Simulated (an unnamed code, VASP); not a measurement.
**Cross-check of MnAs between VASP and the unnamed code**

Wanted: the spread between two codes on one cell, functional and k mesh. The cell is taken from a series of VASP runs on this material, whose earlier steps may have relaxed, scaled or displaced it; both programs get it as it stands.

Calculated with the unnamed code; plane waves, with VASP 6.6.1 beside it; relaxation of cell and atoms at PBEsol and relaxation of cell and atoms at r2SCAN with rVV10.

### Step 1. The starting structure

The structure is hexagonal, space group P6_3/mmc (No. 194). The conventional cell has a = 3.582 Å, b = 3.582 Å, c = 5.340 Å, α = 90.00°, β = 90.00°, γ = 120.00°. As has 6 Mn at 2.46 Å nearest. Nearest to Mn lie 6 As at 2.46 Å and 2 Mn at 2.67 Å. Farther neighbours are not listed.

As a file:

```
As Mn
1.0
     3.58173    0.00000    0.00000
    -1.79086    3.10187    0.00000
     0.00000    0.00000    5.34021
As Mn
2 2
Direct
  0.33333 0.66667 0.25000
  0.66667 0.33333 0.75000
  0.00000 0.00000 0.50000
  0.00000 0.00000 0.00000
```

### Step 2. VASP: relaxation of cell and atoms, PBEsol

The relaxed volume is the usual yardstick between codes: its relative difference is about their pressure difference at one cell divided by the bulk modulus.

Lines of VASP's logs that name or quote its potential files are left out.

INCAR

```
SYSTEM = MnAs
PREC = Accurate
ENCUT = 450
EDIFF = 1E-06
NELM = 100
ISMEAR = 1
SIGMA = 0.15
LREAL = .FALSE.
ALGO = Normal
GGA = PS
NBANDS = 31
ISPIN = 2
MAGMOM = 0 0 4 4
LASPH = .TRUE.
LMAXMIX = 4
LORBIT = 11
LWAVE = .FALSE.
LCHARG = .FALSE.
KPAR = 8
IBRION = 2
NSW = 50
ISIF = 3
EDIFFG = -0.006
```

POSCAR

```
MnAs
1.0
    3.5817256198      0.0000000000      0.0000000000
   -1.7908628099      3.1018653761      0.0000000000
    0.0000000000      0.0000000000      5.3402057866
As Mn
2 2
Direct
    0.3333333333      0.6666666667      0.2500000000
    0.6666666667      0.3333333333      0.7500000000
    0.0000000000      0.0000000000      0.5000000000
    0.0000000000      0.0000000000      0.0000000000
```

KPOINTS

```
Automatic mesh
0
Gamma
12 12 6
0 0 0
```

PAW data sets: As and Mn_pv (PBE family, release 64).

Launch:

```console
$ mpirun -np 8 vasp_std
```

Numbers of over 12 decimals in the logs are rounded to 6 here.

What it wrote:

```text
[banner, memory and clock lines left out]
running    8 mpi-ranks, on    1 nodes
 distrk:  each k-point on    1 cores,    8 groups
 distr:  one band on    1 cores,    1 groups

 POSCAR found type information on POSCAR AsMn
 POSCAR found :  2 types and       4 ions
|                                                                             |
|           W    W    AA    RRRRR   N    N  II  N    N   GGGG   !!!           |
|           W    W   A  A   R    R  NN   N  II  NN   N  G    G  !!!           |
|           W    W  A    A  R    R  N N  N  II  N N  N  G       !!!           |
|           W WW W  AAAAAA  RRRRR   N  N N  II  N  N N  G  GGG   !            |
|           WW  WW  A    A  R   R   N   NN  II  N   NN  G    G                |
|           W    W  A    A  R    R  N    N  II  N    N   GGGG   !!!           |
|                                                                             |
|     For optimal performance we recommend to set                             |
|       NCORE = 2 up to number-of-cores-per-socket                            |
|     NCORE specifies how many cores store one orbital (NPAR=cpu/NCORE).      |
|     This setting can greatly improve the performance of VASP for DFT.       |
|     The default, NCORE=1 might be grossly inefficient on modern             |
|     multi-core architectures or massively parallel machines. Do your        |
|     Unfortunately you need to use the default for GW and RPA                |
|     calculations (for HF NCORE is supported but not extensively tested      |
|     yet).                                                                   |
|                                                                             |

|                                                                             |
|               ----> ADVICE to this user running VASP <----                  |
|                                                                             |
|     You enforced a specific xc type in the INCAR file but a different       |
|     [... a line on the potential file left out ...]
|     I HOPE YOU KNOW WHAT YOU ARE DOING!                                     |
|                                                                             |

 LDA part: xc-table for (Slater+PW92), standard interpolation
 POSCAR, INCAR and KPOINTS ok, starting setup
 FFT: planning ... GRIDC
 FFT: planning ... GRID_SOFT
 FFT: planning ... GRID
 WAVECAR not read
 entering main loop
       N       E                     dE             d eps       ncg     rms          rms(c)
DAV:   1     0.338499823576E+03    0.33850E+03   -0.17867E+04  9784   0.117E+03
DAV:   2    -0.134261540713E+02   -0.35193E+03   -0.33358E+03  9543   0.359E+02
DAV:   3    -0.326539547196E+02   -0.19228E+02   -0.18863E+02 11157   0.926E+01
DAV:   4    -0.329339197702E+02   -0.27997E+00   -0.27932E+00 10173   0.112E+01
DAV:   5    -0.329373868386E+02   -0.34671E-02   -0.34670E-02 10999   0.132E+00    0.219E+01
DAV:   6    -0.333276702485E+02   -0.39028E+00   -0.20626E+01 10348   0.515E+01    0.187E+01
DAV:   7    -0.306063265047E+02    0.27213E+01   -0.10254E+01 10376   0.360E+01    0.586E+00
DAV:   8    -0.305406066129E+02    0.65720E-01   -0.47273E-01 10355   0.467E+00    0.235E+00
DAV:   9    -0.305275326089E+02    0.13074E-01   -0.50278E-02 10852   0.186E+00    0.908E-01
DAV:  10    -0.305276719281E+02   -0.13932E-03   -0.54352E-03 10104   0.562E-01    0.336E-01
DAV:  11    -0.305280519732E+02   -0.38005E-03   -0.50926E-04 10475   0.135E-01    0.123E-01
DAV:  12    -0.305280266064E+02    0.25367E-04   -0.22256E-04 10097   0.107E-01    0.424E-02
DAV:  13    -0.305280332412E+02   -0.66348E-05   -0.24684E-05 10587   0.350E-02    0.162E-02
DAV:  14    -0.305280332649E+02   -0.23673E-07   -0.74297E-07  6491   0.668E-03
   1 F= -.30528033E+02 E0= -.30527797E+02  d E =-.305280E+02  mag=     4.9756
 curvature:   0.00 expect dE= 0.000E+00 dE for cont linesearch  0.000E+00
 trial: gam= 0.00000 g(F)=  0.770E-50 g(S)=  0.405E-03 ort = 0.000E+00 (trialstep = 0.100E+01)
 search vector abs. value=  0.405E-03
 bond charge predicted
       N       E                     dE             d eps       ncg     rms          rms(c)
DAV:   1    -0.305395916286E+02   -0.11558E-01   -0.11074E-01 10334   0.370E+00    0.105E+00
DAV:   2    -0.305416598915E+02   -0.20683E-02   -0.83922E-02 10502   0.343E+00    0.118E+00
DAV:   3    -0.305285065346E+02    0.13153E-01   -0.22093E-02 10474   0.183E+00    0.162E-01
DAV:   4    -0.305283090591E+02    0.19748E-03   -0.78000E-04  9879   0.124E-01    0.997E-02
DAV:   5    -0.305282060402E+02    0.10302E-03   -0.31169E-04 10915   0.148E-01    0.319E-02
DAV:   6    -0.305282069168E+02   -0.87659E-06   -0.12513E-05  9998   0.275E-02    0.151E-02
DAV:   7    -0.305282052695E+02    0.16473E-05   -0.12180E-06  8538   0.734E-03    0.611E-03
DAV:   8    -0.305282049683E+02    0.30125E-06   -0.15833E-07  4957   0.325E-03
   2 F= -.30528205E+02 E0= -.30528042E+02  d E =-.171703E-03  mag=     4.9316
 trial-energy change:   -0.000172  1 .order   -0.000154   -0.000405    0.000097
 step:   0.8357(harm=  0.8069)  dis= 0.00000  next Energy=   -30.528213 (dE=-0.180E-03)
 bond charge predicted
       N       E                     dE             d eps       ncg     rms          rms(c)
DAV:   1    -0.305285212005E+02   -0.31593E-03   -0.29660E-03 10306   0.608E-01    0.173E-01
DAV:   2    -0.305285764791E+02   -0.55279E-04   -0.22675E-03 10523   0.569E-01    0.196E-01
DAV:   3    -0.305282158933E+02    0.36059E-03   -0.59485E-04 10467   0.300E-01    0.261E-02
DAV:   4    -0.305282120304E+02    0.38629E-05   -0.21375E-05  9837   0.210E-02    0.165E-02
DAV:   5    -0.305282099281E+02    0.21024E-05   -0.86544E-06 10845   0.242E-02    0.526E-03
DAV:   6    -0.305282099277E+02    0.37289E-09   -0.30823E-07  4901   0.403E-03
   3 F= -.30528210E+02 E0= -.30528033E+02  d E =-.176663E-03  mag=     4.9386
 curvature:  -0.39 expect dE=-0.466E-07 dE for cont linesearch -0.369E-07
 trial: gam=-0.01490 g(F)=  0.585E-49 g(S)=  0.118E-06 ort = 0.616E-05 (trialstep = 0.967E+00)
 search vector abs. value=  0.246E-07
 reached required accuracy - stopping structural energy minimisation
```

OUTCAR, selected parts (step 2):

```text
ion  position               nearest neighbor table
   1  0.333  0.667  0.250-   3 2.46   4 2.46   3 2.46   4 2.46   3 2.46   4 2.46
   2  0.667  0.333  0.750-   3 2.46   4 2.46   3 2.46   4 2.46   3 2.46   4 2.46
   3  0.000  0.000  0.500-   1 2.46   2 2.46   1 2.46   2 2.46   2 2.46   1 2.46   4 2.67   4 2.67

  LATTYP: Found a hexagonal cell.
 ALAT       =     3.5817256198
 C/A-ratio  =     1.4909589269

 Subroutine GETGRP returns: Found 24 space group operations
 (whereof 12 operations were pure point group operations)

The static configuration has the point symmetry D_3d.
 The point group associated with its full space group is D_6h.

 Found     76 irreducible k-points:

   k-points           NKPTS =     76   k-points in BZ     NKDIM =     76   number of bands    NBANDS=     31

   dimension x,y,z NGX =    28 NGY =   28 NGZ =   40
   dimension x,y,z NGXF=    56 NGYF=   56 NGZF=   80

   ENCUT  =  450.0 eV  33.07 Ry    5.75 a.u.   6.20  6.20  9.24*2*pi/ulx,y,z

   NELECT =      36.0000    total number of electrons

 k-points in reciprocal lattice and weights: Automatic mesh
   0.00000000  0.00000000  0.00000000       0.001
   0.08333333  0.00000000  0.00000000       0.007
   0.16666667  0.00000000  0.00000000       0.007
   0.25000000  0.00000000  0.00000000       0.007
   0.33333333  0.00000000  0.00000000       0.007
   0.41666667 -0.00000000  0.00000000       0.007
   0.50000000  0.00000000  0.00000000       0.003
   0.08333333  0.08333333  0.00000000       0.007
   0.16666667  0.08333333  0.00000000       0.014
[...]
0.33333333  0.25000000  0.50000000       0.014
   0.33333333  0.33333333  0.50000000       0.002

 average (electrostatic) potential at core
       1 -46.5848       2 -46.5848       3 -66.4624       4 -66.4624

 E-fermi :   8.1234

 spin component 1
 k-point     1 :       0.0000    0.0000    0.0000
  band No.  band energies     occupation
    ...
     14       5.2708      1.00000
     15       5.6468      1.00000
     16       5.6468      1.00000
     17       6.8102      1.00000
     18       6.8102      1.00000
     19       8.5664     -0.00012
     20       8.8456     -0.00000
     21       8.8456     -0.00000
     22      10.2309     -0.00000
     23      11.8007      0.00000
    ...

 k-point     2 :       0.0833    0.0000    0.0000
  band No.  band energies     occupation
    ...
     14       5.2166      1.00000
     15       5.5356      1.00000
     16       5.6872      1.00000
     17       6.7698      1.00000
     18       6.8069      1.00000
     19       8.3556     -0.02545
     20       8.5390     -0.00032
     21       8.7143     -0.00000
     22      10.3777     -0.00000
     23      10.9499     -0.00000
    ...

 k-point     3 :       0.1667    0.0000    0.0000
  band No.  band energies     occupation
    ...
     15       5.2517      1.00000
     16       5.8009      1.00000
     17       6.6853      1.00000
     18       6.7980      1.00000
     19       7.4876      1.00000
     20       8.3215     -0.03422
     21       8.4456     -0.00481
     22      10.1208     -0.00000
     23      10.6672     -0.00000
     24      11.7370      0.00000
    ...

 k-point     4 :       0.2500    0.0000    0.0000
  band No.  band energies     occupation
    ...
     16       5.9652      1.00000
     17       6.6006      1.00000
     18       6.7860      1.00000
     19       6.8949      1.00000
     20       7.7426      1.00097
     21       8.2411      0.01396
     22       9.3618     -0.00000
     23      10.7579     -0.00000
     24      11.8663      0.00000
     25      13.3912      0.00000
    ...

 k-point     5 :       0.3333    0.0000    0.0000
  band No.  band energies     occupation
    ...
     17       6.5315      1.00000
     18       6.5791      1.00000
     19       6.7747      1.00000
     20       7.1015      1.00000
     21       7.8465      1.01274
     22       8.7907     -0.00000
     23      10.4881     -0.00000
     24      12.0454      0.00000
     25      13.2905      0.00000
     26      14.5293      0.00000
    ...

 k-point     6 :       0.4167   -0.0000    0.0000
  band No.  band energies     occupation
    ...
     17       6.3881      1.00000
     18       6.4840      1.00000
     19       6.4913      1.00000
     20       6.7673      1.00000
     21       7.2945      1.00000
     22       8.4899     -0.00149
     23      10.1771     -0.00000
     24      12.1834      0.00000
     25      13.2995      0.00000
     26      13.8718      0.00000
    ...

  Total       -0.0021658     -0.0021658     -0.0006403     -0.0000000     -0.0000000      0.0000000
  in kB       -0.0586735     -0.0586735     -0.0173451     -0.0000000     -0.0000000      0.0000000
  external PRESSURE =      -0.0448974 kB  Pullay stress =       0.0000000 kB

  energy-cutoff  :      450.00
  volume of cell :       59.14
      direct lattice vectors                 reciprocal lattice vectors
     3.578083292  0.000000000  0.000000000     0.279479240  0.161357415  0.000000000
    -1.789041646  3.098711028  0.000000000     0.000000000  0.322714829  0.000000000
    -0.000000000  0.000000000  5.334010436     0.000000000  0.000000000  0.187476199

 POSITION                                       TOTAL-FORCE (eV/Angst)
 -----------------------------------------------------------------------------------
     -0.00000      2.06581      1.33350        -0.000000      0.000000      0.000000
      1.78904      1.03290      4.00051        -0.000000     -0.000000      0.000000
     -0.00000      0.00000      2.66701         0.000000     -0.000000      0.000000
      0.00000      0.00000      0.00000         0.000000     -0.000000      0.000000
 -----------------------------------------------------------------------------------
    total drift:                               -0.000000      0.000000     -0.000000

  FREE ENERGIE OF THE ION-ELECTRON SYSTEM (eV)
  ---------------------------------------------------
  free  energy   TOTEN  =       -30.5282099277 eV

  energy  without entropy=      -30.5276787378  energy(sigma->0) =      -30.52803286

 reached required accuracy - stopping structural energy minimisation

 total charge
# of ion       s       p       d       tot
------------------------------------------
    1        1.211   1.562   0.078   2.851
    2        1.211   1.562   0.078   2.851
    3        0.313   6.308   5.194  11.815
    4        0.313   6.308   5.194  11.815
--------------------------------------------------
tot          3.049  15.738  10.545  29.332

 magnetization (x)
# of ion       s       p       d       tot
------------------------------------------
    1       -0.003  -0.095   0.007  -0.092
    2       -0.003  -0.095   0.007  -0.092
    3        0.026   0.024   2.462   2.512
    4        0.026   0.024   2.462   2.512
--------------------------------------------------
tot          0.046  -0.143   4.938   4.841

[... 6 further parts left out ...]
```

(Part 1 of 2 ends here.)

[Lines on the potential files, build, host, timing and source positions are cut from VASP's logs without a mark.]

[Logs are printed without paths, hosts, clocks, repeated set-up lines and the standing remarks that a program may print on its own settings, such as how far it seeks lower states.]

[Hosts, paths, dates, database ids (printed as entryN), source tags and the programs' standing remarks are cut or masked in the printed files.]
